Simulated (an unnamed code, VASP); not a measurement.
# Cross-check of PtSe2 (Sudovikovite) between VASP and the unnamed code

Wanted: the spread between two codes on one cell, functional and k mesh.

Program: the unnamed code. Level of theory: plane waves, with VASP 6.6.1 beside it; single point at LDA. Results are calculated unless marked as measured.

The database entry behind the starting cell has ideal inner coordinates that were not refined, so it need not match the best structure at ambient conditions.

**1. Starting point**

Symmetry: P-3m1, No. 164, trigonal system. The conventional cell has a = 3.724 Å, b = 3.724 Å, c = 5.062 Å, α = 90.00°, β = 90.00°, γ = 120.00°. Pt has 6 Se at 2.51 Å nearest. Nearest to Se lie 3 Pt at 2.51 Å. Farther neighbours and most contacts between anions are not listed.

As a file:

```xyz
3
Lattice="3.7240 0.0000 0.0000 -1.8620 3.2251 0.0000 0.0000 0.0000 5.0620" Properties=species:S:1:pos:R:3 pbc="T T T"
Pt    0.0000    0.0000    0.0000
Se    1.8620    1.0750    3.7705
Se    0.0000    2.1501    1.2915
```

**2. VASP: single point, LDA**

A single point gives forces, pressure and levels at one fixed geometry, so differences don't come from the geometry; what else differs is listed under the comparison.

Lines of VASP's logs that name or quote its potential files are left out.

INCAR

```
SYSTEM = PtSe2
PREC = Accurate
ENCUT = 400
EDIFF = 1E-07
NELM = 100
ISMEAR = 0
SIGMA = 0.01
LREAL = .FALSE.
ALGO = Normal
GGA = CA
NBANDS = 17
LORBIT = 11
LWAVE = .FALSE.
LCHARG = .FALSE.
KPAR = 2
```

POSCAR

```
PtSe2
1.0
    3.7240000000      0.0000000000      0.0000000000
   -1.8620000000      3.2250786000      0.0000000000
    0.0000000000      0.0000000000      5.0620000000
Pt Se
1 2
Direct
    0.0000000000      0.0000000000      0.0000000000
    0.6666666700      0.3333333300      0.7448648300
    0.3333333300      0.6666666700      0.2551351700
```

KPOINTS

```
Automatic mesh
0
Gamma
7 7 5
0 0 0
```

Potentials, in the order of the species: Pt and Se (PBE family, release 64).

Launch:

```bash
$ mpirun -np 2 vasp_std
```

Numbers of over 12 decimals in the logs are rounded to 6 here.

Log:

```text
[banner, memory and clock lines left out]
running    2 mpi-ranks, on    1 nodes
 distrk:  each k-point on    1 cores,    2 groups
 distr:  one band on    1 cores,    1 groups

 POSCAR found type information on POSCAR PtSe
 POSCAR found :  2 types and       3 ions
|                                                                             |
|               ----> ADVICE to this user running VASP <----                  |
|                                                                             |
|     You enforced a specific xc type in the INCAR file but a different       |
|     [... a line on the potential file left out ...]
|     I HOPE YOU KNOW WHAT YOU ARE DOING!                                     |
|                                                                             |

 LDA part: xc-table for (Slater(with rela. corr.)+CA(PZ))
 , standard interpolation
 POSCAR, INCAR and KPOINTS ok, starting setup
 FFT: planning ... GRIDC
 FFT: planning ... GRID_SOFT
 FFT: planning ... GRID
 WAVECAR not read
 entering main loop
       N       E                     dE             d eps       ncg     rms          rms(c)
DAV:   1     0.886553270854E+02    0.88655E+02   -0.87540E+03  1136   0.911E+02
DAV:   2    -0.144364575590E+02   -0.10309E+03   -0.10029E+03  1380   0.197E+02
DAV:   3    -0.181335342966E+02   -0.36971E+01   -0.36827E+01  1315   0.382E+01
DAV:   4    -0.181563570211E+02   -0.22823E-01   -0.22819E-01  1424   0.331E+00
DAV:   5    -0.181565988285E+02   -0.24181E-03   -0.24180E-03  1356   0.320E-01    0.134E+01
DAV:   6    -0.174204610536E+02    0.73614E+00   -0.56986E+00  1108   0.217E+01    0.764E+00
DAV:   7    -0.171538935773E+02    0.26657E+00   -0.10985E+00  1108   0.105E+01    0.372E+00
DAV:   8    -0.171261635493E+02    0.27730E-01   -0.70635E-02  1231   0.177E+00    0.932E-01
DAV:   9    -0.171219074193E+02    0.42561E-02   -0.94461E-03  1185   0.943E-01    0.198E-01
DAV:  10    -0.171218683775E+02    0.39042E-04   -0.14585E-03  1270   0.232E-01    0.346E-02
DAV:  11    -0.171218697237E+02   -0.13463E-05   -0.46303E-05  1353   0.478E-02    0.272E-02
DAV:  12    -0.171218686617E+02    0.10620E-05   -0.51747E-06  1213   0.145E-02    0.363E-03
DAV:  13    -0.171218686820E+02   -0.20307E-07   -0.28326E-07  1300   0.361E-03
   1 F= -.17121869E+02 E0= -.17121670E+02  d E =-.396441E-03
```

Hardware: 2 MPI ranks of Intel Xeon Platinum 8488C (Sapphire Rapids), shared host.

OUTCAR, selected parts (step 2):

```text
ion  position               nearest neighbor table
   1  0.000  0.000  0.000-   2 2.51   3 2.51   3 2.51   2 2.51   2 2.51   3 2.51
   2  0.667  0.333  0.745-   1 2.51   1 2.51   1 2.51
   3  0.333  0.667  0.255-   1 2.51   1 2.51   1 2.51

  LATTYP: Found a hexagonal cell.
 ALAT       =     3.7240000000
 C/A-ratio  =     1.3592910849

 Subroutine GETGRP returns: Found 12 space group operations
 (whereof 12 operations were pure point group operations)

The static configuration has the point symmetry D_3d.

 Found     32 irreducible k-points:

   k-points           NKPTS =     32   k-points in BZ     NKDIM =     32   number of bands    NBANDS=     17

   dimension x,y,z NGX =    24 NGY =   24 NGZ =   36
   dimension x,y,z NGXF=    48 NGYF=   48 NGZF=   72

   ENCUT  =  400.0 eV  29.40 Ry    5.42 a.u.   6.07  6.07  8.25*2*pi/ulx,y,z

   NELECT =      22.0000    total number of electrons

 k-points in reciprocal lattice and weights: Automatic mesh
   0.00000000  0.00000000  0.00000000       0.004
   0.14285714  0.00000000  0.00000000       0.024
   0.28571429  0.00000000  0.00000000       0.024
   0.42857143 -0.00000000  0.00000000       0.024
   0.14285714  0.14285714  0.00000000       0.024
   0.28571429  0.14285714  0.00000000       0.049
   0.42857143  0.14285714  0.00000000       0.024
   0.28571429  0.28571429  0.00000000       0.024
   0.00000000  0.00000000  0.20000000       0.008
[...]
0.42857143  0.14285714  0.40000000       0.049
   0.28571429  0.28571429  0.40000000       0.049

 average (electrostatic) potential at core
       1 -68.6092       2 -52.6288       3 -52.6288

 E-fermi :   6.2272

 k-point     1 :       0.0000    0.0000    0.0000
  band No.  band energies     occupation
    ...
      6       2.2982      2.00000
      7       2.2982      2.00000
      8       3.6418      2.00000
      9       5.2197      2.00000
     10       5.2197      2.00000
     11       6.6994      0.00000
     12       7.5857      0.00000
     13       7.5857      0.00000
     14       9.7193      0.00000
     15      10.2263      0.00000
    ...

 k-point     2 :       0.1429    0.0000    0.0000
  band No.  band energies     occupation
    ...
      7       2.1570      2.00000
      8       3.2161      2.00000
      9       4.5707      2.00000
     10       4.9777      2.00000
     11       5.8935      2.00000
     12       7.5764      0.00000
     13       7.6966      0.00000
     14      10.9222      0.00000
     15      11.3868      0.00000
     16      13.0163      0.00000
    ...

 k-point     3 :       0.2857    0.0000    0.0000
  band No.  band energies     occupation
    ...
      7       2.0304      2.00000
      8       2.7003      2.00000
      9       3.9521      2.00000
     10       4.2191      2.00000
     11       4.5624      2.00000
     12       7.4672      0.00000
     13       8.1178      0.00000
     14      10.9333      0.00000
     15      12.6175      0.00000
     16      13.8051      0.00000
    ...

  Total       -0.2898318     -0.2898318     -0.9400909      0.0000000      0.0000000      0.0000000
  in kB       -7.6380862     -7.6380862    -24.7746954      0.0000000      0.0000000      0.0000000
  external PRESSURE =     -13.3502892 kB  Pullay stress =       0.0000000 kB

  energy-cutoff  :      400.00
  volume of cell :       60.80
      direct lattice vectors                 reciprocal lattice vectors
     3.724000000  0.000000000  0.000000000     0.268528464  0.155034981  0.000000000
    -1.862000000  3.225078600  0.000000000     0.000000000  0.310069962  0.000000000
     0.000000000  0.000000000  5.062000000     0.000000000  0.000000000  0.197550375

 POSITION                                       TOTAL-FORCE (eV/Angst)
 -----------------------------------------------------------------------------------
      0.00000      0.00000      0.00000         0.000000      0.000000      0.000000
      1.86200      1.07503      3.77051         0.000000      0.000000     -0.001430
     -0.00000      2.15005      1.29149        -0.000000     -0.000000      0.001430
 -----------------------------------------------------------------------------------
    total drift:                                0.000000      0.000000      0.000000

  FREE ENERGIE OF THE ION-ELECTRON SYSTEM (eV)
  ---------------------------------------------------
  free  energy   TOTEN  =       -17.1218686820 eV

  energy  without entropy=      -17.1214722408  energy(sigma->0) =      -17.12167046

 total charge
# of ion       s       p       d       tot
------------------------------------------
    1        0.678   0.687   8.048   9.413
    2        1.492   2.217   0.069   3.777
    3        1.492   2.217   0.069   3.777
--------------------------------------------------
tot          3.661   5.122   8.185  16.968

[... 3 further parts left out ...]
```

The PAW data sets were made with PBE, though LDA sets exist; this is a small mismatch.

**3. The unnamed code: single point, LDA**

The unnamed code runs on its default PAW (the set named soft_2) files.

The same cell, functional (in two slightly different forms), mesh and smearing now go to the unnamed code, which takes its cutoff from its data sets.

input.yaml

```yaml
crystal:
  lattice:
    - [3.724, 0.0, 0.0]
    - [-1.862, 3.2250786, 0.0]
    - [0.0, 0.0, 5.062]
  atoms:
    - { symbol: Pt, position: [0.0, 0.0, 0.0] }
    - { symbol: Se, position: [0.66666667, 0.33333333, 0.74486483] }
    - { symbol: Se, position: [0.33333333, 0.66666667, 0.25513517] }
hamiltonian:
  xc: lda
  pseudopotentials: { kind: paw }
kpoints:
  mp_grid: { grid: [7, 7, 5] }
scf:
  occupations: { method: gaussian, width: 0.01 }
  n_extra_bands: 4
output:
  forces: true
  stress: true
  eigenvalues: true
```

Launch:

```bash
$ dft run input.yaml --threads 2 --pin off --max-ram 4608MiB --backend cpu --events-out ev --progress --plain --runs-dir out
```

Log:

```text
scf.n_extra_bands = 4 over 25 filled bands (N_el = 50.0): the run solves 29 bands
Engine: dft, aarch64-unknown-linux-gnu
Pseudopotentials: kind: paw
Pseudopotential: Pt, paw, valence charge 18, recommended cutoff 420 eV (normal), Pt.paw
Pseudopotential: Se, paw, valence charge 16, recommended cutoff 420 eV (normal), Se.paw
Functional definition: SPW92
  exchange = slater_x
  correlation = pw_c
Crystal: 3 atoms, lattice volume = 60.796 Å³
Basis set: ecut = 420 eV, 1205 PW (Γ)
Bands: 29, of which v1, the nominal top of the filled ones, is band 25 counted from 1 (24 counted from 0)
Symmetry: 12 space group operations
Space group: P-3m1 (ITA 164), of the structure as read, at distance tolerance 3.9e-5 Å
k-points: 32 of 245
Non-local potential: Pt, projectors of the file, l = 0: 3, l = 1: 2, l = 2: 2, l = 3: 1
Non-local potential: Se, projectors of the file, l = 0: 2, l = 1: 2, l = 2: 3, l = 3: 1
PAW form: soft (Blöchl's): semilocal exchange-correlation on the pseudo side does not see the compensation charge
PAW frozen core: Pt, regenerated for the run's functional, and the local potential with it (the file was generated under x = pbe(κ = 0.804, μ = 0.219515), c = pbe(β = 0.066725))
PAW frozen core: Se, regenerated for the run's functional, and the local potential with it (the file was generated under x = pbe(κ = 0.804, μ = 0.219515), c = pbe(β = 0.066725))
PAW one-centre angular grid: Pt, 590 points (default); XC on 64 Gauss nodes
PAW one-centre angular grid: Se, 590 points (default); XC on 64 Gauss nodes
Initial density: superposition of atomic densities (neutral atoms: chi_scale 0, normalization atom), corrected by the library's trained network
Initial wavefunctions: pseudopotential atomic-orbital guess
Functional: x = slater, c = lda
SCF iter   1: F=—  HF=-23012.750229 eV  |F-HF|=—  |Δ(HF+E_count)|=         —  Δρ=4.92e-3  dr2=6.01e-3  ethr=1.77e-3  ⟨swp⟩=6.2  Hψ=3588  notcnv=0
preconditioner: auto → LDOS  [insulator: Δε(μ)=0.353 eV  Ē_g=9.188 eV  σ=0.010 eV  W_gap=0.57  n_scr=22 (ndim 8)  ℏωp=22.3 eV  f_vac=0.032  D(μ)=7.86/eV (n_scr^D=108)  ε∞_Penn≈6.9  β→1.0]
SCF iter   2: F=—  HF=-23012.750524 eV  |F-HF|=—  |Δ(HF+E_count)|=   2.95e-4  Δρ=1.14e-3  dr2=1.67e-3  ethr=1.20e-5  ⟨swp⟩=2.2  Hψ=1991  notcnv=0  defer=2
SCF iter   3: F=—  HF=-23012.750071 eV  |F-HF|=—  |Δ(HF+E_count)|=   4.54e-4  Δρ=8.08e-4  dr2=5.00e-4  ethr=3.33e-6  ⟨swp⟩=2.0  Hψ=1724  notcnv=0  defer=2
SCF iter   4: F=—  HF=-23012.750003 eV  |F-HF|=—  |Δ(HF+E_count)|=   6.78e-5  Δρ=5.83e-4  dr2=3.83e-4  ethr=1.00e-6  ⟨swp⟩=3.0  Hψ=1703  notcnv=0  defer=2
SCF iter   5: F=—  HF=-23012.749969 eV  |F-HF|=—  |Δ(HF+E_count)|=   3.42e-5  Δρ=4.61e-4  dr2=1.87e-4  ethr=7.66e-7  ⟨swp⟩=1.0  Hψ=926  notcnv=0  defer=2
SCF iter   6: F=—  HF=-23012.749932 eV  |F-HF|=—  |Δ(HF+E_count)|=   3.68e-5  Δρ=1.00e-4  dr2=1.13e-5  ethr=3.75e-7  ⟨swp⟩=2.0  Hψ=1018  notcnv=0  defer=2
SCF iter   7: F=—  HF=-23012.749932 eV  |F-HF|=—  |Δ(HF+E_count)|=   1.17e-7  Δρ=1.92e-5  dr2=2.65e-7  ethr=2.26e-8  ⟨swp⟩=2.0  Hψ=1116  notcnv=0  defer=2
SCF iter   8: F=-23012.749932 eV  HF=-23012.749932 eV  |F-HF|=4.03e-9  |Δ(HF+E_count)|=   1.47e-8  Δρ=5.24e-6  dr2=1.67e-8  ethr=2.00e-10  ⟨swp⟩=5.1  Hψ=3843  notcnv=0
SCF 1 converged in 8 iterations: F = -23012.749932 eV  dr2 = 1.67e-8
  greatest PAW one-centre occupation: 1.000 electrons in one spin orbital (limit 2), on the Se atom at site 2 (counted from 0), in its partial waves of l = 2
SCF converged after 8 iterations
Free energy (F): -23012.749932 eV
Harris-Foulkes:  -23012.749932 eV  (|F-HF|=4.03e-9)
Internal energy: -23012.749534 eV  (E = F + TS)
E sigma→0 (E₀):  -23012.749733 eV
Entropy (-TS):   -0.000398 eV (-0.133 meV/atom)
Fermi energy:    12.956659 eV
--- Per-component energies (eV) ---
  E_band       = -977.058412
  E_kinetic    = 876.495775
  E_local      = -6751.544817  (includes V_loc(G=0)·N_el)
  E_nonlocal   = -969.647162
  E_hartree    = 3119.717149
  E_xc         = -468.104855
  E_vxc        = -500.434040  (∫ρ·V_xc dr)
  E_paw        = -12833.255256  (= ΣΔE_a)
  E_vpaw       = 128.637304  (= ΣTr[D̂ρ^β])
  E_aug_tail   = -0.001042  (compensation charges beyond the density's cutoff)
  E_ewald      = -5991.307921
  E_core_change = 4.898594  (= ΣΔE_core)
  E_smearing   = -0.000398  (= −TS)
  E_closure    = -0.000000  (closes the sum)
  Σ components = -23012.749932   (vs F -23012.749932, Δ=0.00e0)
--- Forces (eV/Å), atoms counted from 1 ---
  atom   1  Pt     0.00000000     0.00000000     0.00000000
  atom   2  Se     0.00000000     0.00000000     0.08883837
  atom   3  Se     0.00000000    -0.00000000    -0.08883837
  max |Σ_I F_I| component: 2.31e-18 eV/Å
--- Stress (GPa, compression-positive) ---
       -1.637457       0.000000       0.000000
       -0.000000      -1.637457      -0.000000
        0.000000      -0.000000      -3.059386
  P = ⅓ Tr σ = -2.1114 GPa (-21.114 kbar)
--- Band table (eV; the first three rows and the last of 32) ---
  k-point 0: bands = [... 21 lower, 10.3701, 11.9491, 11.9491, 13.4220, 14.3116, 14.3116, 16.4620, 16.9125]
  k-point 1: bands = [... 21 lower, 10.3291, 11.7605, 11.7605, 12.5101, 14.6265, 14.6265, 16.7937, 17.8108]
  k-point 2: bands = [... 21 lower, 10.0611, 11.3576, 11.5034, 11.5034, 15.1325, 15.1325, 17.5367, 18.9958]
  k-point 31: bands = [... 21 lower, 9.3325, 9.4750, 10.3685, 10.7491, 14.3947, 14.9091, 18.8651, 19.7480]
```

Run time: 3.3 s. Hardware: 2 threads of Arm Neoverse N1, shared host; peak memory 0.35 GiB.

The run ends at a pressure of -2.11 GPa, with forces up to 0.089 eV/Å.

**4. Comparison**

Known differences besides the PAW data sets themselves: the two LDA forms differ slightly; the data sets hold 50 valence electrons in the unnamed code (default PAW (the set named soft_2) files) and 22 in VASP; the cutoff is 420 eV in the unnamed code and 400 eV in VASP; the unnamed code makes its cores anew for this functional, VASP keeps those of its PBE data sets. Total energies have different zeros and are not compared.

Compared:

```tsv
quantity	unnamed code	VASP	difference
pressure (GPa)	-2.11	-1.34	-0.78
```

At this near-relaxed geometry the largest component of a force difference is 90 meV/Å.

**5. Further runs**

The difference is large enough to ask for its cause, so further runs change the set-up of one program at a time, as the table lists.

```tsv
run	r.m.s. force difference (meV/Å)
as above	43
The unnamed code's larger PAW set (cutoff 900 eV)	41
norm-conserving potentials (cutoff 1170 eV)	45
```

Wall times of the further runs, in the table's order: the unnamed code 14 s and the unnamed code 10 s, on 2 threads of Arm Neoverse N1, shared host.

**6. Summary of results**

```json
{"r.m.s. force difference (single point, LDA)": "43 meV/Å", "difference in pressure (single point, LDA)": "-0.78 GPa"}
```

In words: The r.m.s. force difference is 43 meV/Å (single point, LDA), beyond the 12 meV/Å picked in this series as the mark of a large difference. For single point, LDA: no further run halves the r.m.s. force difference; only the unnamed code's side was varied, and the unnamed code's runs with other potentials lie closer to each other than to VASP, which for this quantity points to VASP's side; this was not tested here. How closely two codes agree says nothing of how well the functional describes the real material.

[Lines on the potential files, build, host, timing and source positions are cut from VASP's logs without a mark.]

[Logs are printed without paths, hosts, clocks, repeated set-up lines and the standing remarks that a program may print on its own settings, such as how far it seeks lower states.]

[Hosts, paths, dates, database ids (printed as entryN), source tags and the programs' standing remarks are cut or masked in the printed files.]
